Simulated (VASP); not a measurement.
# CeO (Fm-3m) in VASP: a series of runs, part 2 of 2

VASP 6.6.1. Earlier steps stand in the parts before.

**3. Single point, PBE, collinear spin, ferromagnetic start**

Contents of INCAR:

```
PREC = Accurate
ENCUT = 300
EDIFF = 1E-6
ISMEAR = 0
SIGMA = 0.05
LREAL = False
LASPH = True
NELM = 100
ALGO = Normal
ISIF = 2
LWAVE = False
LCHARG = False
ISPIN = 2
MAGMOM = 1 0
LORBIT = 11
LMAXMIX = 6
GGA = PE
ADDGRID = False
```

Contents of KPOINTS:

```
Automatic mesh
0
Gamma
  3 3 3
```

Contents of POSCAR:

```
CeO
1.0
    0.0000000000      2.4831414422      2.4831414422
    2.4831414422      0.0000000000      2.4831414422
    2.4831414422      2.4831414422      0.0000000000
Ce O
1 1
Direct
    0.0000000000      0.0000000000      0.0000000000
    0.5000000000      0.5000000000      0.5000000000
```

Potentials or basis: VASP PAW PBE potentials, release 64 (Ce, O_s).

Run with:

```console
$ cat potpaw_PBE.64/Ce/POTCAR potpaw_PBE.64/O_s/POTCAR > POTCAR
$ mpirun -np 1 vasp_std > vasp.out
```

Run time: 5.1 s. Hardware: 1 thread of Intel Xeon 6975P-C (Granite Rapids), shared host; peak memory 0.13 GiB.

These settings aren't checked as converged: the numbers below hold their error.

Results:

```yaml
Free_energy: -16.5464 eV
Band_gap_on_the_k_mesh: 0.38 eV, indirect (least direct gap 0.50 eV)
Net_moment: 0.00 μB per cell
Valence_electrons_inside_the_program's_atomic_spheres: Ce 9.81; O 5.91
```

Caveat: the k mesh is coarse (spacing up to 0.73 Å⁻¹), so the values aren't converged; the cutoff is under 1.25 times the usual one of these potentials, so pressure, stress and relaxed cells hold a basis-set (Pulay) error; the magnetic or orbital state may not be the lowest; spin-orbit coupling is left out, which moves the levels of the heavy elements; an odd mesh through Γ misses points on the zone boundary, where band edges often lie; without U or exact exchange the f levels are misplaced, which can shift volumes.

**4. Single point, PBE, collinear spin, ferromagnetic start**

Edit INCAR of step 3 so:

```diff
@@ -1,3 +1,3 @@
 PREC = Accurate
-ENCUT = 300
+ENCUT = 700
 EDIFF = 1E-6
```

Contents of KPOINTS:

```
Automatic mesh
0
Gamma
  2 2 2
```

POSCAR is that of step 3.

Potentials or basis: VASP PAW PBE potentials, release 64 (Ce, O_s).

Run with:

```console
$ cat potpaw_PBE.64/Ce/POTCAR potpaw_PBE.64/O_s/POTCAR > POTCAR
$ mpirun -np 1 vasp_std > vasp.out
```

OUTCAR:

```text
PREC = Accurate
   ENCUT = 700
   EDIFF = 1E-6
   ISMEAR = 0
   LREAL = False
   LASPH = True
   NELM = 100
   ISIF = 2
   ISPIN = 2
   LORBIT = 11
   GGA = PE

 Found      3 irreducible k-points:

 Following reciprocal coordinates:
            Coordinates               Weight
  0.000000  0.000000  0.000000      1.000000
  0.500000  0.000000  0.000000      4.000000
  0.500000  0.500000  0.000000      3.000000
   k-points           NKPTS =      3   k-points in BZ     NKDIM =      3   number of bands    NBANDS=     14
   number of dos      NEDOS =    301   number of ions     NIONS =      2
   total plane-waves  NPLWV =  27000
   dimension x,y,z NGX =    30 NGY =   30 NGZ =   30
   dimension x,y,z NGXF=    60 NGYF=   60 NGZF=   60
   ions per type =               1   1
   NGX,Y,Z   is equivalent  to a cutoff of  14.20, 14.20, 14.20 a.u.
   NGXF,Y,Z  is equivalent  to a cutoff of  28.40, 28.40, 28.40 a.u.
 SYSTEM =  unknown system
   PREC   = accura    normal or accurate (medium, high low for compatibility)
[... 167 lines left out ...]
     12      12.1860      0.00000
     13      12.1860      0.00000
     14      12.5303      0.00000

------------------------ aborting loop because EDIFF is reached ----------------------------------------

  FORCE on cell =-STRESS in cart. coord.  units (eV):
  Direction    XX          YY          ZZ          XY          YZ          ZX
  --------------------------------------------------------------------------------------
  -------------------------------------------------------------------------------------
  Total        0.7275014      0.7275014      0.7275014      0.0000000      0.0000000     -0.0000000
  in kB       38.0636177     38.0636177     38.0636177      0.0000000      0.0000000     -0.0000000
  external PRESSURE =      38.0636177 kB  Pullay stress =       0.0000000 kB

 VOLUME and BASIS-vectors are now :
 -----------------------------------------------------------------------------
  energy-cutoff  :      700.00
  volume of cell :       30.62
      direct lattice vectors                 reciprocal lattice vectors
     0.000000000  2.483141442  2.483141442    -0.201357841  0.201357841  0.201357841
     2.483141442  0.000000000  2.483141442     0.201357841 -0.201357841  0.201357841
     2.483141442  2.483141442  0.000000000     0.201357841  0.201357841 -0.201357841

 POSITION                                       TOTAL-FORCE (eV/Angst)
 -----------------------------------------------------------------------------------
      0.00000      0.00000      0.00000         0.000000      0.000000     -0.000000
      2.48314      2.48314      2.48314         0.000000      0.000000      0.000000
 -----------------------------------------------------------------------------------
    total drift:                                0.000000      0.000000      0.000000

  FREE ENERGIE OF THE ION-ELECTRON SYSTEM (eV)
  ---------------------------------------------------
  free  energy   TOTEN  =       -16.9313564348 eV

  energy  without entropy=      -16.9131605808  energy(sigma->0) =      -16.92225851

 total charge

# of ion       s       p       d       f       tot
--------------------------------------------------
    1        2.037   5.714   0.885   1.267   9.902
    2        1.779   4.153   0.000   0.000   5.931
--------------------------------------------------
tot          3.815   9.866   0.885   1.267  15.833

 magnetization (x)

# of ion       s       p       d       f       tot
--------------------------------------------------
    1       -0.003   0.003   0.066   1.074   1.139
    2       -0.001  -0.041   0.000   0.000  -0.041
--------------------------------------------------
tot         -0.004  -0.038   0.066   1.074   1.098
```

OSZICAR:

```text
N       E                     dE             d eps       ncg     rms          rms(c)
DAV:   1     0.166878092794E+03    0.16688E+03   -0.92508E+03   168   0.207E+03
DAV:   2    -0.490562052734E+01   -0.17178E+03   -0.16116E+03   248   0.289E+02
[... 16 lines left out ...]
DAV:  19    -0.169313582222E+02    0.29324E-04   -0.32304E-05   220   0.497E-02    0.977E-02
DAV:  20    -0.169313563064E+02    0.19158E-05   -0.10531E-05   238   0.293E-02    0.514E-02
DAV:  21    -0.169313596190E+02   -0.33125E-05   -0.26804E-06   176   0.161E-02    0.410E-02
DAV:  22    -0.169313583264E+02    0.12926E-05   -0.18300E-06   148   0.127E-02    0.268E-02
DAV:  23    -0.169313570231E+02    0.13033E-05   -0.14961E-06   132   0.109E-02    0.130E-02
DAV:  24    -0.169313564348E+02    0.58826E-06   -0.84901E-07   110   0.869E-03
   1 F= -.16931356E+02 E0= -.16922259E+02  d E =-.181959E-01  mag=     1.2500
```

It took 13 s on 1 thread of Intel Xeon 6975P-C (Granite Rapids), shared host; peak memory 0.19 GiB.

The run converged, but some of its settings lie outside the range that counts as converged, so its numbers aren't taken as properties of the crystal.

Results:

| Item | Value |
| --- | --- |
| Free energy | -16.9314 eV |
| Pressure | 3.8 GPa |
| Band gap on the k mesh | none (metal or under the smearing width) |
| Net moment | 1.25 μB per cell |
| Site moments | Ce +1.14; O -0.04 μB |
| Valence electrons inside the program's atomic spheres | Ce 9.90; O 5.93 |

Caveat: the k mesh is coarse (spacing up to 1.10 Å⁻¹), so the values aren't converged; the magnetic or orbital state may not be the lowest; spin-orbit coupling is left out, which moves the levels of the heavy elements; without U or exact exchange the f levels are misplaced, which can shift volumes.

**5. Single point, PBE, collinear spin, ferromagnetic start**

Edit INCAR of step 4 so:

```diff
@@ -1,3 +1,3 @@
 PREC = Accurate
-ENCUT = 700
+ENCUT = 400
 EDIFF = 1E-6
```

Contents of KPOINTS:

```
Automatic mesh
0
Gamma
  3 3 3
```

POSCAR is that of step 4.

Run with:

```console
$ cat potpaw_PBE.64/Ce/POTCAR potpaw_PBE.64/O_s/POTCAR > POTCAR
$ mpirun -np 1 vasp_std > vasp.out
```

Wall time 5.3 s (1 thread of Intel Xeon 6975P-C (Granite Rapids), shared host); peak memory 0.15 GiB.

The run converged, but some of its settings lie outside the range that counts as converged, so its numbers aren't taken as properties of the crystal.

What came out:

```
Free energy                                           : -16.5451 eV
Pressure                                              : 2.9 GPa
Band gap on the k mesh                                : 0.38 eV, indirect (least direct gap 0.50 eV)
Net moment                                            : 0.00 μB per cell
Valence electrons inside the program's atomic spheres : Ce 9.82; O 5.91
```

Caveat: the k mesh is coarse (spacing up to 0.73 Å⁻¹), so the values aren't converged; the magnetic or orbital state may not be the lowest; spin-orbit coupling is left out, which moves the levels of the heavy elements; an odd mesh through Γ misses points on the zone boundary, where band edges often lie; without U or exact exchange the f levels are misplaced, which can shift volumes.

**6. Single point, PBE, collinear spin, ferromagnetic start**

Edit INCAR of step 5 so:

```diff
@@ -1,3 +1,3 @@
 PREC = Accurate
-ENCUT = 400
+ENCUT = 450
 EDIFF = 1E-6
```

KPOINTS is that of step 5.

POSCAR is that of step 5.

Potentials or basis: VASP PAW PBE potentials, release 64 (Ce, O_s).

Run with:

```console
$ cat potpaw_PBE.64/Ce/POTCAR potpaw_PBE.64/O_s/POTCAR > POTCAR
$ mpirun -np 1 vasp_std > vasp.out
```

Wall time 5.6 s (1 thread of Intel Xeon 6975P-C (Granite Rapids), shared host); peak memory 0.15 GiB.

These settings aren't checked as converged: the numbers below hold their error.

Results:

```
Free energy                                           : -16.5461 eV
Pressure                                              : 2.8 GPa
Band gap on the k mesh                                : 0.38 eV, indirect (least direct gap 0.49 eV)
Net moment                                            : 0.00 μB per cell
Valence electrons inside the program's atomic spheres : Ce 9.83; O 5.91
```

Caveat: the k mesh is coarse (spacing up to 0.73 Å⁻¹), so the values aren't converged; the magnetic or orbital state may not be the lowest; spin-orbit coupling is left out, which moves the levels of the heavy elements; an odd mesh through Γ misses points on the zone boundary, where band edges often lie; without U or exact exchange the f levels are misplaced, which can shift volumes.

**7. The reference run**

An earlier run on the cell as given: functional PBE; potentials or basis VASP PAW PBE potentials, release 64 (Ce, O); cutoff 520 eV; k mesh 9 × 9 × 9; occupations fermi-dirac, width 0.05 eV; collinear spin, ferromagnetic start; starting moments [1.0, 0.0] μB.

* Pressure: 1.6 GPa
* Band gap on the k mesh: none (metal or under the smearing width)
* Net moment: 0.00 μB per cell
* Valence electrons inside the program's atomic spheres: Ce 9.83; O 4.99
